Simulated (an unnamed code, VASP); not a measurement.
# Cross-check of RbCdF3 between VASP and the unnamed code

Wanted: the spread between two codes on one cell, functional and k mesh.

Method: plane waves, with VASP 6.6.1 beside it; single point at LDA and dielectric response at LDA, in the unnamed code.

**1. The structure**

The structure is cubic, space group Pm-3m (No. 221). Conventional cell: a = 4.425 Å, b = 4.425 Å, c = 4.425 Å, α = 90.00°, β = 90.00°, γ = 90.00°. Cd has 6 F at 2.21 Å nearest. Nearest to Rb lie 12 F at 3.13 Å. F has 2 Cd at 2.21 Å and 4 Rb at 3.13 Å nearest. Farther neighbours and most contacts between anions are not listed.

Structure file:

```xyz
5
Lattice="4.4250 0.0000 0.0000 0.0000 4.4250 0.0000 0.0000 0.0000 4.4250" Properties=species:S:1:pos:R:3 pbc="T T T"
Cd    2.2125    2.2125    2.2125
Rb    0.0000    0.0000    0.0000
F     0.0000    2.2125    2.2125
F     2.2125    0.0000    2.2125
F     2.2125    2.2125    0.0000
```

**2. VASP: single point, LDA**

With cell and atoms fixed, the geometry can't cause a difference; cores, projectors, grids and the points listed under the comparison can.

Lines of VASP's logs that name or quote its potential files are left out.

File INCAR:

```
SYSTEM = RbCdF3
PREC = Accurate
ENCUT = 420
EDIFF = 1E-08
NELM = 100
ISMEAR = 0
SIGMA = 0.01
LREAL = .FALSE.
ALGO = Normal
GGA = CA
NBANDS = 27
LORBIT = 11
LWAVE = .TRUE.
LCHARG = .FALSE.
KPAR = 4
```

File POSCAR:

```
RbCdF3
1.0
    4.4249807300      0.0000000000      0.0000000000
    0.0000000000      4.4249807300      0.0000000000
    0.0000000000      0.0000000000      4.4249807300
Cd Rb F
1 1 3
Direct
    0.5000000000      0.5000000000      0.5000000000
    0.0000000000      0.0000000000      0.0000000000
    0.0000000000      0.5000000000      0.5000000000
    0.5000000000      0.0000000000      0.5000000000
    0.5000000000      0.5000000000      0.0000000000
```

File KPOINTS:

```
Automatic mesh
0
Gamma
4 4 4
0 0 0
```

Potentials, in the order of the species: Cd, Rb_sv and F (PBE family, release 64).

Command:

```sh
> mpirun -np 4 vasp_std
```

Numbers of over 12 decimals in the logs are rounded to 6 here.

Output:

```text
[banner, memory and clock lines left out]
running    4 mpi-ranks, on    1 nodes
 distrk:  each k-point on    1 cores,    4 groups
 distr:  one band on    1 cores,    1 groups

 POSCAR found type information on POSCAR CdRbF
 POSCAR found :  3 types and       5 ions
|                                                                             |
|               ----> ADVICE to this user running VASP <----                  |
|                                                                             |
|     You enforced a specific xc type in the INCAR file but a different       |
|     [... a line on the potential file left out ...]
|     I HOPE YOU KNOW WHAT YOU ARE DOING!                                     |
|                                                                             |

 LDA part: xc-table for (Slater(with rela. corr.)+CA(PZ))
 , standard interpolation
 POSCAR, INCAR and KPOINTS ok, starting setup
 FFT: planning ... GRIDC
 FFT: planning ... GRID_SOFT
 FFT: planning ... GRID
 WAVECAR not read
 entering main loop
       N       E                     dE             d eps       ncg     rms          rms(c)
DAV:   1     0.274957813234E+03    0.27496E+03   -0.20674E+04   540   0.128E+03
DAV:   2    -0.910039987888E+01   -0.28406E+03   -0.27560E+03   632   0.328E+02
DAV:   3    -0.238492217208E+02   -0.14749E+02   -0.14695E+02   656   0.815E+01
DAV:   4    -0.241418401406E+02   -0.29262E+00   -0.29236E+00   797   0.938E+00
DAV:   5    -0.241437541050E+02   -0.19140E-02   -0.19139E-02   649   0.758E-01    0.111E+01
DAV:   6    -0.219876105089E+02    0.21561E+01   -0.74133E+00   737   0.343E+01    0.856E+00
DAV:   7    -0.219517548672E+02    0.35856E-01   -0.86097E-01   587   0.671E+00    0.556E+00
DAV:   8    -0.219034249423E+02    0.48330E-01   -0.33102E-01   609   0.419E+00    0.117E+00
DAV:   9    -0.218827777133E+02    0.20647E-01   -0.86997E-02   597   0.231E+00    0.164E-01
DAV:  10    -0.218831686267E+02   -0.39091E-03   -0.49085E-03   646   0.618E-01    0.118E-01
DAV:  11    -0.218832274394E+02   -0.58813E-04   -0.21227E-04   696   0.155E-01    0.766E-02
DAV:  12    -0.218832183794E+02    0.90600E-05   -0.22385E-04   570   0.118E-01    0.117E-02
DAV:  13    -0.218832173693E+02    0.10101E-05   -0.74301E-06   610   0.206E-02    0.858E-03
DAV:  14    -0.218832171591E+02    0.21023E-06   -0.14937E-06   674   0.105E-02    0.769E-04
DAV:  15    -0.218832171683E+02   -0.92241E-08   -0.93532E-08   650   0.247E-03
   1 F= -.21883217E+02 E0= -.21883217E+02  d E =-.119307E-29
 writing wavefunctions
```

OUTCAR, selected parts (step 2):

```text
ion  position               nearest neighbor table
   1  0.500  0.500  0.500-   3 2.21   4 2.21   5 2.21   5 2.21   4 2.21   3 2.21   2 3.83   2 3.83
                             2 3.83   2 3.83   2 3.83   2 3.83   2 3.83   2 3.83
   2  0.000  0.000  0.000-   3 3.13   4 3.13   5 3.13   3 3.13   4 3.13   3 3.13   5 3.13   3 3.13
                             4 3.13   5 3.13   4 3.13   5 3.13   1 3.83   1 3.83   1 3.83   1 3.83
   3  0.000  0.500  0.500-   1 2.21   1 2.21   2 3.13   2 3.13   2 3.13   2 3.13
   4  0.500  0.000  0.500-   1 2.21   1 2.21   2 3.13   2 3.13   2 3.13   2 3.13
   5  0.500  0.500  0.000-   1 2.21   1 2.21   2 3.13   2 3.13   2 3.13   2 3.13

  LATTYP: Found a simple cubic cell.
 ALAT       =     4.4249807300

 Subroutine GETGRP returns: Found 48 space group operations
 (whereof 48 operations were pure point group operations)

The static configuration has the point symmetry O_h .

 Found     10 irreducible k-points:

   k-points           NKPTS =     10   k-points in BZ     NKDIM =     10   number of bands    NBANDS=     27

   dimension x,y,z NGX =    30 NGY =   30 NGZ =   30
   dimension x,y,z NGXF=    60 NGYF=   60 NGZF=   60

   ENCUT  =  420.0 eV  30.87 Ry    5.56 a.u.   7.39  7.39  7.39*2*pi/ulx,y,z

   NELECT =      42.0000    total number of electrons

 k-points in reciprocal lattice and weights: Automatic mesh
   0.00000000  0.00000000  0.00000000       0.016
   0.25000000  0.00000000  0.00000000       0.094
   0.50000000  0.00000000  0.00000000       0.047
   0.25000000  0.25000000  0.00000000       0.188
   0.50000000  0.25000000  0.00000000       0.188
   0.50000000  0.50000000  0.00000000       0.047
   0.25000000  0.25000000  0.25000000       0.125
   0.50000000  0.25000000  0.25000000       0.188
   0.50000000  0.50000000  0.25000000       0.094
   0.50000000  0.50000000  0.50000000       0.016

 average (electrostatic) potential at core
       1 -39.7813       2 -37.5692       3 -78.3908       4 -78.3908       5 -78.3908

 E-fermi :  -1.7770

 k-point     1 :       0.0000    0.0000    0.0000
  band No.  band energies     occupation
    ...
     17      -3.5571      2.00000
     18      -3.5571      2.00000
     19      -3.4141      2.00000
     20      -3.4141      2.00000
     21      -3.4141      2.00000
     22       1.0406      0.00000
     23       6.0542      0.00000
     24       6.0542      0.00000
     25       6.8378      0.00000
     26       8.7487      0.00000
    ...

 k-point     2 :       0.2500    0.0000    0.0000
  band No.  band energies     occupation
    ...
     17      -3.5985      2.00000
     18      -3.5458      2.00000
     19      -3.5458      2.00000
     20      -3.3870      2.00000
     21      -3.3870      2.00000
     22       2.0591      0.00000
     23       6.0568      0.00000
     24       6.4497      0.00000
     25       7.4231      0.00000
     26       8.3622      0.00000
    ...

 k-point     3 :       0.5000    0.0000    0.0000
  band No.  band energies     occupation
    ...
     17      -3.5697      2.00000
     18      -3.5697      2.00000
     19      -3.5675      2.00000
     20      -3.3211      2.00000
     21      -3.3211      2.00000
     22       3.6223      0.00000
     23       5.0638      0.00000
     24       6.8927      0.00000
     25       8.1204      0.00000
     26       8.1204      0.00000
    ...

  Total       -4.3612117     -4.3612117     -4.3612117     -0.0000000      0.0000000      0.0000000
  in kB      -80.6461429    -80.6461429    -80.6461429     -0.0000000      0.0000000      0.0000000
  external PRESSURE =     -80.6461429 kB  Pullay stress =       0.0000000 kB

  energy-cutoff  :      420.00
  volume of cell :       86.64
      direct lattice vectors                 reciprocal lattice vectors
     4.424980730  0.000000000  0.000000000     0.225989685  0.000000000  0.000000000
     0.000000000  4.424980730  0.000000000     0.000000000  0.225989685  0.000000000
     0.000000000  0.000000000  4.424980730     0.000000000  0.000000000  0.225989685

 POSITION                                       TOTAL-FORCE (eV/Angst)
 -----------------------------------------------------------------------------------
      2.21249      2.21249      2.21249         0.000000      0.000000      0.000000
      0.00000      0.00000      0.00000         0.000000      0.000000      0.000000
      0.00000      2.21249      2.21249         0.000000      0.000000      0.000000
      2.21249      0.00000      2.21249         0.000000      0.000000      0.000000
      2.21249      2.21249      0.00000         0.000000      0.000000      0.000000
 -----------------------------------------------------------------------------------
    total drift:                                0.000000      0.000000     -0.000000

  FREE ENERGIE OF THE ION-ELECTRON SYSTEM (eV)
  ---------------------------------------------------
  free  energy   TOTEN  =       -21.8832171683 eV

  energy  without entropy=      -21.8832171683  energy(sigma->0) =      -21.88321717

 total charge
# of ion       s       p       d       tot
------------------------------------------
    1        0.272   0.242   9.694  10.208
    2        1.929   5.361   0.016   7.306
    3        1.751   4.325   0.000   6.076
    4        1.751   4.325   0.000   6.076
    5        1.751   4.325   0.000   6.076
--------------------------------------------------
tot          7.453  18.579   9.710  35.741

[... 3 further parts left out ...]
```

The run ends at a pressure of -8.06 GPa.

**3. The unnamed code: single point, LDA**

The unnamed code runs on its default PAW (the set named soft_2) files.

The same cell, functional (in two slightly different forms), mesh and smearing now go to the unnamed code, which takes its cutoff from its data sets.

File input.yaml:

```yaml
crystal:
  lattice:
    - [4.42498073, 0.0, 0.0]
    - [0.0, 4.42498073, 0.0]
    - [0.0, 0.0, 4.42498073]
  atoms:
    - { symbol: Cd, position: [0.5, 0.5, 0.5] }
    - { symbol: Rb, position: [0.0, 0.0, 0.0] }
    - { symbol: F, position: [0.0, 0.5, 0.5] }
    - { symbol: F, position: [0.5, 0.0, 0.5] }
    - { symbol: F, position: [0.5, 0.5, 0.0] }
hamiltonian:
  xc: lda
  pseudopotentials: { kind: paw }
kpoints:
  mp_grid: { grid: [4, 4, 4] }
scf:
  occupations: { method: gaussian, width: 0.01 }
  n_extra_bands: 5
output:
  forces: true
  stress: true
  eigenvalues: true
```

Command:

```sh
> dft run input.yaml --threads 2 --pin off --max-ram 4608MiB --backend cpu --events-out ev --progress --plain --runs-dir out
```

Output:

```text
scf.n_extra_bands = 5 over 25 filled bands (N_el = 50.0): the run solves 30 bands
Engine: dft, aarch64-unknown-linux-gnu
Pseudopotentials: kind: paw
Pseudopotential: Cd, paw, valence charge 20, recommended cutoff 420 eV (normal), Cd.paw
Pseudopotential: Rb, paw, valence charge 9, recommended cutoff 420 eV (normal), Rb.paw
Pseudopotential: F, paw, valence charge 7, recommended cutoff 420 eV (normal), F.paw
Functional definition: SPW92
  exchange = slater_x
  correlation = pw_c
Crystal: 5 atoms, lattice volume = 86.643 Å³
Basis set: ecut = 420 eV, 1743 PW (Γ)
Bands: 30, of which v1, the nominal top of the filled ones, is band 25 counted from 1 (24 counted from 0)
Symmetry: 48 space group operations
Space group: Pm-3m (ITA 221), of the structure as read, at distance tolerance 4.4e-5 Å
k-points: 10 of 64
Non-local potential: Cd, projectors of the file, l = 0: 3, l = 1: 2, l = 2: 2, l = 3: 1
Non-local potential: Rb, projectors of the file, l = 0: 3, l = 1: 2, l = 2: 2
Non-local potential: F, projectors of the file, l = 0: 2, l = 1: 2, l = 2: 1
PAW form: soft (Blöchl's): semilocal exchange-correlation on the pseudo side does not see the compensation charge
PAW frozen core: Cd, regenerated for the run's functional, and the local potential with it (the file was generated under x = pbe(κ = 0.804, μ = 0.219515), c = pbe(β = 0.066725))
PAW frozen core: Rb, regenerated for the run's functional, and the local potential with it (the file was generated under x = pbe(κ = 0.804, μ = 0.219515), c = pbe(β = 0.066725))
PAW frozen core: F, regenerated for the run's functional, and the local potential with it (the file was generated under x = pbe(κ = 0.804, μ = 0.219515), c = pbe(β = 0.066725))
PAW one-centre angular grid: Cd, 590 points (default); XC on 64 Gauss nodes
PAW one-centre angular grid: Rb, 110 points (default); XC on 64 Gauss nodes
PAW one-centre angular grid: F, 110 points (default); XC on 64 Gauss nodes
Initial density: superposition of atomic densities (neutral atoms: chi_scale 0, normalization atom), corrected by the library's trained network
Initial wavefunctions: pseudopotential atomic-orbital guess
Functional: x = slater, c = lda
SCF iter   1: F=—  HF=-13673.713117 eV  |F-HF|=—  |Δ(HF+E_count)|=         —  Δρ=1.87e-2  dr2=2.22e-1  ethr=1.77e-3  ⟨swp⟩=6.3  Hψ=1271  notcnv=0
preconditioner: auto → Resta (q_TF=auto, 2.489 Å⁻¹)  ε∞=3.8  [insulator: Δε(μ)=2.631 eV  Ē_g=15.411 eV  σ=0.010 eV  W_gap=1.00  n_scr=26 (ndim 8)  ℏωp=25.9 eV  f_vac=0.093  D(μ)=0.00/eV (n_scr^D=0)  ε∞_Penn≈3.8]
SCF iter   2: F=—  HF=-13673.652945 eV  |F-HF|=—  |Δ(HF+E_count)|=   6.02e-2  Δρ=5.41e-3  dr2=9.20e-3  ethr=4.43e-4  ⟨swp⟩=2.1  Hψ=611  notcnv=0  defer=8
SCF iter   3: F=—  HF=-13673.650511 eV  |F-HF|=—  |Δ(HF+E_count)|=   2.43e-3  Δρ=2.08e-3  dr2=2.39e-3  ethr=1.84e-5  ⟨swp⟩=2.1  Hψ=459  notcnv=0  defer=10
SCF iter   4: F=—  HF=-13673.650015 eV  |F-HF|=—  |Δ(HF+E_count)|=   4.96e-4  Δρ=8.62e-4  dr2=4.45e-4  ethr=4.77e-6  ⟨swp⟩=1.0  Hψ=290  notcnv=0  defer=10
SCF iter   5: F=—  HF=-13673.649911 eV  |F-HF|=—  |Δ(HF+E_count)|=   1.04e-4  Δρ=1.47e-4  dr2=1.58e-5  ethr=8.90e-7  ⟨swp⟩=2.4  Hψ=448  notcnv=0  defer=10
SCF iter   6: F=—  HF=-13673.649915 eV  |F-HF|=—  |Δ(HF+E_count)|=   3.96e-6  Δρ=3.32e-5  dr2=8.82e-7  ethr=3.15e-8  ⟨swp⟩=2.1  Hψ=505  notcnv=0  defer=10
SCF iter   7: F=-13673.649915 eV  HF=-13673.649915 eV  |F-HF|=7.48e-9  |Δ(HF+E_count)|=   1.42e-7  Δρ=5.37e-6  dr2=2.53e-8  ethr=2.00e-10  ⟨swp⟩=9.6  Hψ=1396  notcnv=0
SCF 1 converged in 7 iterations: F = -13673.649915 eV  dr2 = 2.53e-8
  greatest PAW one-centre occupation: 1.000 electrons in one spin orbital (limit 2), on the Cd atom at site 0 (counted from 0), in its partial waves of l = 0
SCF converged after 7 iterations
Free energy (F): -13673.649915 eV
Harris-Foulkes:  -13673.649915 eV  (|F-HF|=7.48e-9)
Internal energy: -13673.649915 eV  (E = F + TS)
E sigma→0 (E₀):  -13673.649915 eV
Fermi energy:    5.391931 eV
--- Per-component energies (eV) ---
  E_band       = -662.978092
  E_kinetic    = 1311.882296
  E_local      = -6472.726574  (includes V_loc(G=0)·N_el)
  E_nonlocal   = 448.664146
  E_hartree    = 2747.332905
  E_xc         = -537.166835
  E_vxc        = -658.860926  (∫ρ·V_xc dr)
  E_paw        = -7036.060838  (= ΣΔE_a)
  E_vpaw       = -786.607336  (= ΣTr[D̂ρ^β])
  E_aug_tail   = 0.006069  (compensation charges beyond the density's cutoff)
  E_ewald      = -4136.958667
  E_core_change = 1.377583  (= ΣΔE_core)
  E_smearing   = -0.000000  (= −TS)
  E_closure    = 0.000000  (closes the sum)
  Σ components = -13673.649915   (vs F -13673.649915, Δ=0.00e0)
--- Forces (eV/Å), atoms counted from 1 ---
  atom   1  Cd     0.00000000    -0.00000000     0.00000000
  atom   2  Rb    -0.00000000     0.00000000    -0.00000000
  atom   3  F      0.00000000    -0.00000000    -0.00000000
  atom   4  F      0.00000000    -0.00000000     0.00000000
  atom   5  F      0.00000000    -0.00000000     0.00000000
  max |Σ_I F_I| component: 1.66e-28 eV/Å
--- Stress (GPa, compression-positive) ---
       -4.251157       0.000000       0.000000
        0.000000      -4.251157      -0.000000
        0.000000      -0.000000      -4.251157
  P = ⅓ Tr σ = -4.2512 GPa (-42.512 kbar)
--- Band table (eV; the first three rows and the last of 10) ---
  k-point 0: bands = [... 21 lower, 2.2538, 2.3860, 2.3860, 2.3860, 6.8424, 11.8792, 11.8792, 12.6234, ... 1 higher]
  k-point 1: bands = [... 21 lower, 2.2606, 2.2606, 2.4171, 2.4171, 7.8591, 11.8619, 12.2714, 13.2200, ... 1 higher]
  k-point 2: bands = [... 21 lower, 2.2355, 2.2355, 2.4869, 2.4869, 9.4148, 10.8655, 12.7094, 13.9175, ... 1 higher]
  k-point 9: bands = [... 21 lower, 2.6715, 2.6715, 3.9414, 3.9414, 11.3301, 11.3301, 11.3301, 12.3669, ... 1 higher]
```

Elapsed: 1.7 s, on 2 threads of Arm Neoverse N1, shared host; peak memory 0.3 GiB; 2.9 s of CPU time.

The run ends at a pressure of -4.25 GPa.

**4. Side by side**

Known differences besides the PAW data sets themselves: the two LDA forms differ slightly; the data sets hold 50 valence electrons in the unnamed code (default PAW (the set named soft_2) files) and 42 in VASP; the unnamed code makes its cores anew for this functional, VASP keeps those of its PBE data sets. Total energies have different zeros and are not compared.

Both answers:

```csv
quantity,unnamed code,VASP,difference
pressure (GPa),-4.25,-8.06,+3.81
gap on the k mesh (eV),2.901,2.895,+0.006
```

The unnamed code's pressure holds a Pulay correction of 0.61 GPa; VASP's holds none.

**5. Further runs**

The difference is large enough to ask for its cause, so further runs change the set-up of one program at a time, as the table lists.

```csv
run,difference in pressure (GPa)
as above,3.8
"cores kept as stored, as VASP does, whose cores stay as stored",3.8
The unnamed code's all-electron LAPW method,3.8
The unnamed code's larger PAW set (cutoff 1300 eV),3.8
norm-conserving potentials (cutoff 1388 eV),3.8
```

Wall times of the further runs, in the table's order: the unnamed code 2.1 s, the unnamed code 23 s, the unnamed code 9.8 s and the unnamed code 7.6 s, on 2 threads of Arm Neoverse N1, shared host.

(Part 1 of 2 ends here.)

[Lines on the potential files, build, host, timing and source positions are cut from VASP's logs without a mark.]

[Logs are printed without paths, hosts, clocks, repeated set-up lines and the standing remarks that a program may print on its own settings, such as how far it seeks lower states.]

[Hosts, paths, dates, database ids (printed as entryN), source tags and the programs' standing remarks are cut or masked in the printed files.]
